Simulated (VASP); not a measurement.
# Pt2W (Immm) in VASP: notebook

Runs on Pt2W. Level: LDA. Tasks: single point.

All numbers are computed with VASP 6.6.1; they aren't measurements. Logs are shortened: lines on timing, memory, paths and dates and some standing lists are left out, and cuts for length are marked.

### Step 1. The cell of the first run

The structure is orthorhombic, space group Immm (No. 71). The conventional cell has a = 2.791 Å, b = 3.991 Å, c = 8.362 Å, α = 90.00°, β = 90.00°, γ = 90.00°. Pt (site symmetry mm2) has 7 Pt at 2.73 to 2.83 Å and 5 W at 2.79 to 2.82 Å within 3.6 Å. W (site symmetry mmm) has 2 W at 2.79 Å and 10 Pt at 2.79 to 2.82 Å within 3.7 Å.

### Step 2. Single point, LDA

Contents of INCAR:

```
SYSTEM = Pt2W
ALGO = Normal ; EDIFF = 1E-6
ENCUT = 570 ; GGA = CA
GGA_COMPAT = .FALSE. ; ISIF = 2
ISMEAR = -1 ; LASPH = .TRUE.
LCHARG = .FALSE. ; LREAL = .FALSE.
LWAVE = .FALSE. ; NBANDS = 32
NELM = 120 ; PREC = Accurate
SIGMA = 0.05
```

Contents of KPOINTS:

```
k-points
0
G
  12 12 12
  0 0 0
```

Contents of POSCAR:

```
Pt2W
1.0
   -1.3955477510      1.9953305447      4.1807686583
    1.3955477510     -1.9953305447      4.1807686583
    1.3955477510      1.9953305447     -4.1807686583
Pt W
2 1
Direct
    0.3367753000      0.3367753000      0.0000000000
    0.6632247000      0.6632247000      0.0000000000
    0.0000000000      0.0000000000      0.0000000000
```

Potentials or basis: VASP PAW LDA potentials, release 64 (Pt_sv_GW, W_sv).

Command:

```console
cat potpaw_LDA.64/Pt_sv_GW/POTCAR potpaw_LDA.64/W_sv/POTCAR > POTCAR
mpirun -np 1 vasp_std > vasp.out
```

OUTCAR:

```text
SYSTEM = Pt2W
   EDIFF = 1E-6
   ENCUT = 570
   GGA = CA
   ISIF = 2
   ISMEAR = -1
   LASPH = .TRUE.
   LREAL = .FALSE.
   NELM = 120
   PREC = Accurate

 ion  position               nearest neighbor table
   1  0.337  0.337  0.000-   2 2.73   3 2.79   3 2.79   3 2.79   3 2.79   3 2.82   2 2.83   2 2.83
                             2 2.83   2 2.83
   2  0.663  0.663  0.000-   1 2.73   3 2.79   3 2.79   3 2.79   3 2.79   3 2.82   1 2.83   1 2.83
                             1 2.83   1 2.83
   3  0.000  0.000  0.000-   2 2.79   2 2.79   2 2.79   1 2.79   2 2.79   1 2.79   1 2.79   1 2.79
                             1 2.82   2 2.82

  LATTYP: Found a body centered orthorhombic cell.
 ALAT       =     2.7910955020
 B/A-ratio  =     1.4297830678
 C/A-ratio  =     2.9957904739

  Lattice vectors:

 A1 = (  -1.3955477510,   1.9953305447,   4.1807686583)
 A2 = (   1.3955477510,  -1.9953305447,   4.1807686583)
 A3 = (   1.3955477510,   1.9953305447,  -4.1807686583)

Analysis of symmetry for initial positions (statically):
=====================================================================
 Subroutine PRICEL returns:
 Original cell was already a primitive cell.

 Routine SETGRP: Setting up the symmetry group for a
 body centered orthorhombic supercell.

 Subroutine GETGRP returns: Found  8 space group operations
 (whereof  8 operations were pure point group operations)
 out of a pool of  8 trial point group operations.

The static configuration has the point symmetry D_2h.

Analysis of symmetry for dynamics (positions and initial velocities):
=====================================================================
 Subroutine PRICEL returns:
 Original cell was already a primitive cell.

 Routine SETGRP: Setting up the symmetry group for a
 body centered orthorhombic supercell.

 Subroutine GETGRP returns: Found  8 space group operations
 (whereof  8 operations were pure point group operations)
 out of a pool of  8 trial point group operations.

The dynamic configuration has the point symmetry D_2h.

 Subroutine INISYM returns: Found  8 space group operations
 (whereof  8 operations are pure point group operations),
 and found     1 'primitive' translations

----------------------------------------------------------------------------------------

                                     Primitive cell

  volume of cell :      46.5667

  direct lattice vectors                    reciprocal lattice vectors
    -1.395547751  1.995330545  4.180768658     0.000000000  0.250585048  0.119595233
     1.395547751 -1.995330545  4.180768658     0.358282258  0.000000000  0.119595233
     1.395547751  1.995330545 -4.180768658     0.358282258  0.250585048  0.000000000

  length of vectors
     4.838152962  4.838152962  4.838152962     0.277661459  0.377715761  0.437217386

  position of ions in fractional coordinates (direct lattice)
     0.336775300  0.336775300  0.000000000
     0.663224700  0.663224700  0.000000000
     0.000000000  0.000000000  0.000000000

  ion indices of the primitive-cell ions
   primitive index   ion index
                 1           1
                 2           2
                 3           3

----------------------------------------------------------------------------------------

 KPOINTS: k-points

Automatic generation of k-mesh.
 Grid dimensions read from file:
 generate k-points for:   12   12   12

 Generating k-lattice:

  Cartesian coordinates                     Fractional coordinates (reciprocal lattice)
     0.000000000  0.020882087  0.009966269     0.083333333  0.000000000  0.000000000
     0.029856855  0.000000000  0.009966269     0.000000000  0.083333333 -0.000000000
     0.029856855  0.020882087  0.000000000     0.000000000 -0.000000000  0.083333333

  Length of vectors
     0.023138455  0.031476313  0.036434782

  Shift w.r.t. Gamma in fractional coordinates (k-lattice)
     0.000000000  0.000000000  0.000000000

 Subroutine IBZKPT returns following result:
 ===========================================

 Found    280 irreducible k-points:

 Following reciprocal coordinates:
            Coordinates               Weight
  0.000000  0.000000  0.000000      1.000000
  0.083333 -0.000000  0.000000      4.000000
  0.166667  0.000000  0.000000      4.000000
  0.250000  0.000000 -0.000000      4.000000
  0.333333  0.000000 -0.000000      4.000000
  0.416667  0.000000  0.000000      4.000000
[... 16 lines left out ...]
  0.250000  0.166667  0.000000      8.000000
  0.333333  0.166667 -0.000000      8.000000
 [... further k-points ...]
   k-points           NKPTS =    280   k-points in BZ     NKDIM =    280   number of bands    NBANDS=     32
   number of dos      NEDOS =    301   number of ions     NIONS =      3
   total plane-waves  NPLWV =  64000
   dimension x,y,z NGX =    40 NGY =   40 NGZ =   40
   dimension x,y,z NGXF=    80 NGYF=   80 NGZF=   80
   ions per type =               2   1
   NGX,Y,Z   is equivalent  to a cutoff of  13.74, 13.74, 13.74 a.u.
   NGXF,Y,Z  is equivalent  to a cutoff of  27.49, 27.49, 27.49 a.u.
 SYSTEM =  Pt2W
   PREC   = accura    normal or accurate (medium, high low for compatibility)
   ISTART =      0    job   : 0-new  1-cont  2-samecut
   ICHARG =      2    charge: 1-file 2-atom 10-const
   ISPIN  =      1    spin polarized calculation?
   LNONCOLLINEAR =      F non collinear calculations
   LSORBIT =      F    spin-orbit coupling
   LASPH  =      T    aspherical Exc in radial PAW
   ENCUT  =  570.0 eV  41.89 Ry    6.47 a.u.   9.42  9.42  9.42*2*pi/ulx,y,z
   NELM   =    120;   NELMIN=  2; NELMDL= -5     # of ELM steps
   EDIFF  = 0.1E-05   stopping-criterion for ELM
   LREAL  =      F    real-space projection
   EDIFFG = 0.1E-04   stopping-criterion for IOM
   NSW    =      0    number of steps for IOM
   IBRION =     -1    ionic relax: 0-MD 1-quasi-New 2-CG
   NFREE  =      0    steps in history (QN), initial steepest desc. (CG)
   ISIF   =      2    stress and relaxation
   ISYM   =      2    0-nonsym 1-usesym 2-fastsym
   POTIM  = 0.5000    time-step for ionic-motion
   TEBEG  =    0.0;   TEEND  =   0.0 temperature during run
   PSTRESS=    0.0 pullay stress
   NELECT =      50.0000    total number of electrons
   NUPDOWN=      -1.0000    fix difference up-down
   EMIN   =  10.00;   EMAX   =-10.00  energy-range for DOS
   EFERMI =   0.00;   METHOD = LEGACY
   ISMEAR =    -1;   SIGMA  =   0.05  broadening in eV -4-tet -1-fermi 0-gaus
   EFERMI_NEDOS =   21; number of points for ismear=-14 and -15
   IALGO  =     38    algorithm
   IMIX   =      4    mixing-type and parameters
     AMIX     =   0.40;   BMIX     =  1.00
     AMIX_MAG =   1.60;   BMIX_MAG =  1.00
  volume/ion in A,a.u.               =      15.52       104.75
  Fermi-wavevector in a.u.,A,eV,Ry     =   1.676382  3.167902 38.235854  2.810256
  Thomas-Fermi vector in A             =   2.760834
   LORBIT       =      0    0 simple, 1 ext, 2 COOP (PROOUT), +10 PAW based schemes
   GGA     = CA    functional components
   LHFCALC =     F    Hartree Fock is set to
   AEXX    =    0.0000 exact exchange contribution
   IVDW    =     0    specifies the selected vdW correction
   LEPSILON=     F    determine dielectric tensor
   LRPA    =     F    only Hartree local field effects (RPA)
 non-spin polarized calculation
  energy-cutoff  :      570.00
  volume of cell :       46.57
 maximum number of plane-waves:      1470
 NGX is ok and might be reduce to    40
   NGX = 19   NGY = 19   NGZ = 19

 number of electron      50.0000001 magnetization

 Free energy of the ion-electron system (eV)
  ---------------------------------------------------
  ext. energy  EPLUGINS =         0.00000000
  ---------------------------------------------------
  free energy    TOTEN  =       -29.78705993 eV

  energy without entropy =      -29.77405740  energy(sigma->0) =      -29.78055866

 E-fermi :  10.9366     XC(G=0): -14.1176

 val. band max:       10.9278546002   @ k =   0.3333   0.3333   0.1667
 cond. band min:      10.9373665254   @ k =   0.5000   0.1667   0.0833
 fundamental gap:      0.0095119252
 Fermi energy:        10.9365964920

 k-point     1 :       0.0000    0.0000    0.0000
  band No.  band energies     occupation
      1     -87.8016      2.00000
      2     -87.7766      2.00000
      3     -63.3286      2.00000
      4     -42.3524      2.00000
      5     -42.2962      2.00000
      6     -42.1387      2.00000
[... 24 lines left out ...]
     31      19.6162      0.00000
     32      20.0360      0.00000

 k-point     2 :       0.0833   -0.0000    0.0000
  band No.  band energies     occupation
      1     -87.8007      2.00000
      2     -87.7770      2.00000
      3     -63.3286      2.00000
      4     -42.3526      2.00000
      5     -42.2961      2.00000
      6     -42.1390      2.00000
[... 24 lines left out ...]
     31      18.4311      0.00000
     32      19.1819      0.00000

 k-point     3 :       0.1667    0.0000    0.0000
  band No.  band energies     occupation
      1     -87.7994      2.00000
      2     -87.7782      2.00000
      3     -63.3286      2.00000
      4     -42.3529      2.00000
      5     -42.2954      2.00000
      6     -42.1429      2.00000
[... 24 lines left out ...]
     31      17.3594      0.00000
     32      18.3886      0.00000

 k-point     4 :       0.2500    0.0000   -0.0000
  band No.  band energies     occupation
      1     -87.7976      2.00000
      2     -87.7797      2.00000
      3     -63.3286      2.00000
      4     -42.3539      2.00000
      5     -42.2920      2.00000
      6     -42.1501      2.00000
[... 24 lines left out ...]
     31      17.6377      0.00000
     32      18.8347      0.00000

 k-point     5 :       0.3333    0.0000   -0.0000
  band No.  band energies     occupation
      1     -87.7953      2.00000
      2     -87.7819      2.00000
      3     -63.3286      2.00000
      4     -42.3556      2.00000
      5     -42.2862      2.00000
      6     -42.1595      2.00000
[... 584 lines left out ...]
     31      18.7581      0.00000
     32      19.9037      0.00000

 k-point    22 :       0.1667    0.1667    0.0000
  band No.  band energies     occupation
      1     -87.7949      2.00000
      2     -87.7777      2.00000
      3     -63.3170      2.00000
      4     -42.3373      2.00000
      5     -42.2807      2.00000
      6     -42.1595      2.00000
[... 24 lines left out ...]
     31      18.5561      0.00000
     32      19.9906      0.00000

 k-point    23 :       0.2500    0.1667    0.0000
  band No.  band energies     occupation
      1     -87.7931      2.00000
      2     -87.7794      2.00000
      3     -63.3170      2.00000
      4     -42.3377      2.00000
      5     -42.2774      2.00000
      6     -42.1700      2.00000
[... 24 lines left out ...]
     31      18.2546      0.00000
     32      20.8552      0.00000

 k-point    24 :       0.3333    0.1667   -0.0000
  band No.  band energies     occupation
      1     -87.7913      2.00000
      2     -87.7810      2.00000
      3     -63.3170      2.00000
      4     -42.3399      2.00000
      5     -42.2714      2.00000
      6     -42.1807      2.00000
[... 24 lines left out ...]
     31      18.1467      0.00000
     32      21.8162      0.00000

 [... further k-points ...]
[... 5 lines left out ...]
  --------------------------------------------------------------------------------------
  -------------------------------------------------------------------------------------
  Total       -4.2696757     -4.8263441     -4.6219606      0.0000000      0.0000000      0.0000000
  in kB     -146.9027038   -166.0554692   -159.0234387      0.0000000      0.0000000      0.0000000
  external PRESSURE =    -157.3272039 kB  Pullay stress =       0.0000000 kB

 VOLUME and BASIS-vectors are now :
 -----------------------------------------------------------------------------
  energy-cutoff  :      570.00
  volume of cell :       46.57
      direct lattice vectors                 reciprocal lattice vectors
    -1.395547751  1.995330545  4.180768658     0.000000000  0.250585048  0.119595233
     1.395547751 -1.995330545  4.180768658     0.358282258  0.000000000  0.119595233
     1.395547751  1.995330545 -4.180768658     0.358282258  0.250585048  0.000000000

 POSITION                                       TOTAL-FORCE (eV/Angst)
 -----------------------------------------------------------------------------------
      0.00000      0.00000      2.81596         0.000000     -0.000000      0.063218
      0.00000      0.00000      5.54558        -0.000000      0.000000     -0.063218
      0.00000      0.00000      0.00000        -0.000000      0.000000     -0.000000
 -----------------------------------------------------------------------------------
    total drift:                                0.000000      0.000000     -0.000000

  FREE ENERGIE OF THE ION-ELECTRON SYSTEM (eV)
  ---------------------------------------------------
  free  energy   TOTEN  =       -29.7870599296 eV

  energy  without entropy=      -29.7740573974  energy(sigma->0) =      -29.78055866
```

It took 6.1 min on 1 thread of Intel Xeon 6975P-C (Granite Rapids), shared host; peak memory 0.54 GiB.

What came out:

```
Free energy            : -29.7871 eV
Pressure               : -15.7 GPa
Largest force          : 0.063 eV/Å
Band gap on the k mesh : zero (bands 25 and 26 overlap by 2.21 eV)
```

Forces in eV/Å, atoms in the order of the input:
```
Pt   0.000  0.000  0.063
Pt   0.000  0.000 -0.063
W    0.000  0.000  0.000
```

Caveat: the cell stands under tension; spin-orbit coupling is left out, which moves the levels of the heavy elements.

(Continued in part 2 of 2.)
